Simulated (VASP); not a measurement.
Rb2VCl6, 9 atoms in the cell. Symmetry: Fm-3m, No. 225, cubic system. The conventional cell has a = 9.921 Å, b = 9.921 Å, c = 9.921 Å, α = 90.00°, β = 90.00°, γ = 90.00°. Around Rb (site symmetry -43m) lie 12 Cl at 3.51 Å. V (site symmetry m-3m) is surrounded by 6 Cl at 2.32 Å. Cl (site symmetry 4mm) is surrounded by 1 V at 2.32 Å. The cell comes from a database or a generator and needn't be the stable form of this composition.

```yaml
Program: VASP 6.6.1
Task: single point
Functional: PBE
Potentials_or_basis: VASP PAW PBE potentials, release 64 (Rb_sv, V_sv, Cl)
Cutoff: 520 eV
k_mesh: 4 × 4 × 4
Occupations: gaussian, width 0.1 eV
Spin: collinear spin, typed start
Starting_moments: "[0.0, 0.0, 2.0, 0.0, 0.0, 0.0, 0.0, 0.0, 0.0] μB"
Dipole_correction: no
Further_INCAR_settings: ALGO = Normal; EDIFF = 1e-07; NBANDS = 50
```

Potentials or basis: VASP PAW PBE potentials, release 64 (Rb_sv, V_sv, Cl).

The run is started by

```sh
$ cat potpaw_PBE.64/Rb_sv/POTCAR potpaw_PBE.64/V_sv/POTCAR potpaw_PBE.64/Cl/POTCAR > POTCAR
$ mpirun -np 1 vasp_std > vasp.out
```

Hardware: 1 thread of Intel(R) Xeon(R) Platinum 8488C (Sapphire Rapids) (shared host).

**Question.** How long does it take, and how much memory?

**Answer.** Run time: 4.1 min on 1 thread of Intel(R) Xeon(R) Platinum 8488C (Sapphire Rapids), with other jobs on the host, peak memory 0.58 GiB. Counts: scf iterations 19, k points 8.
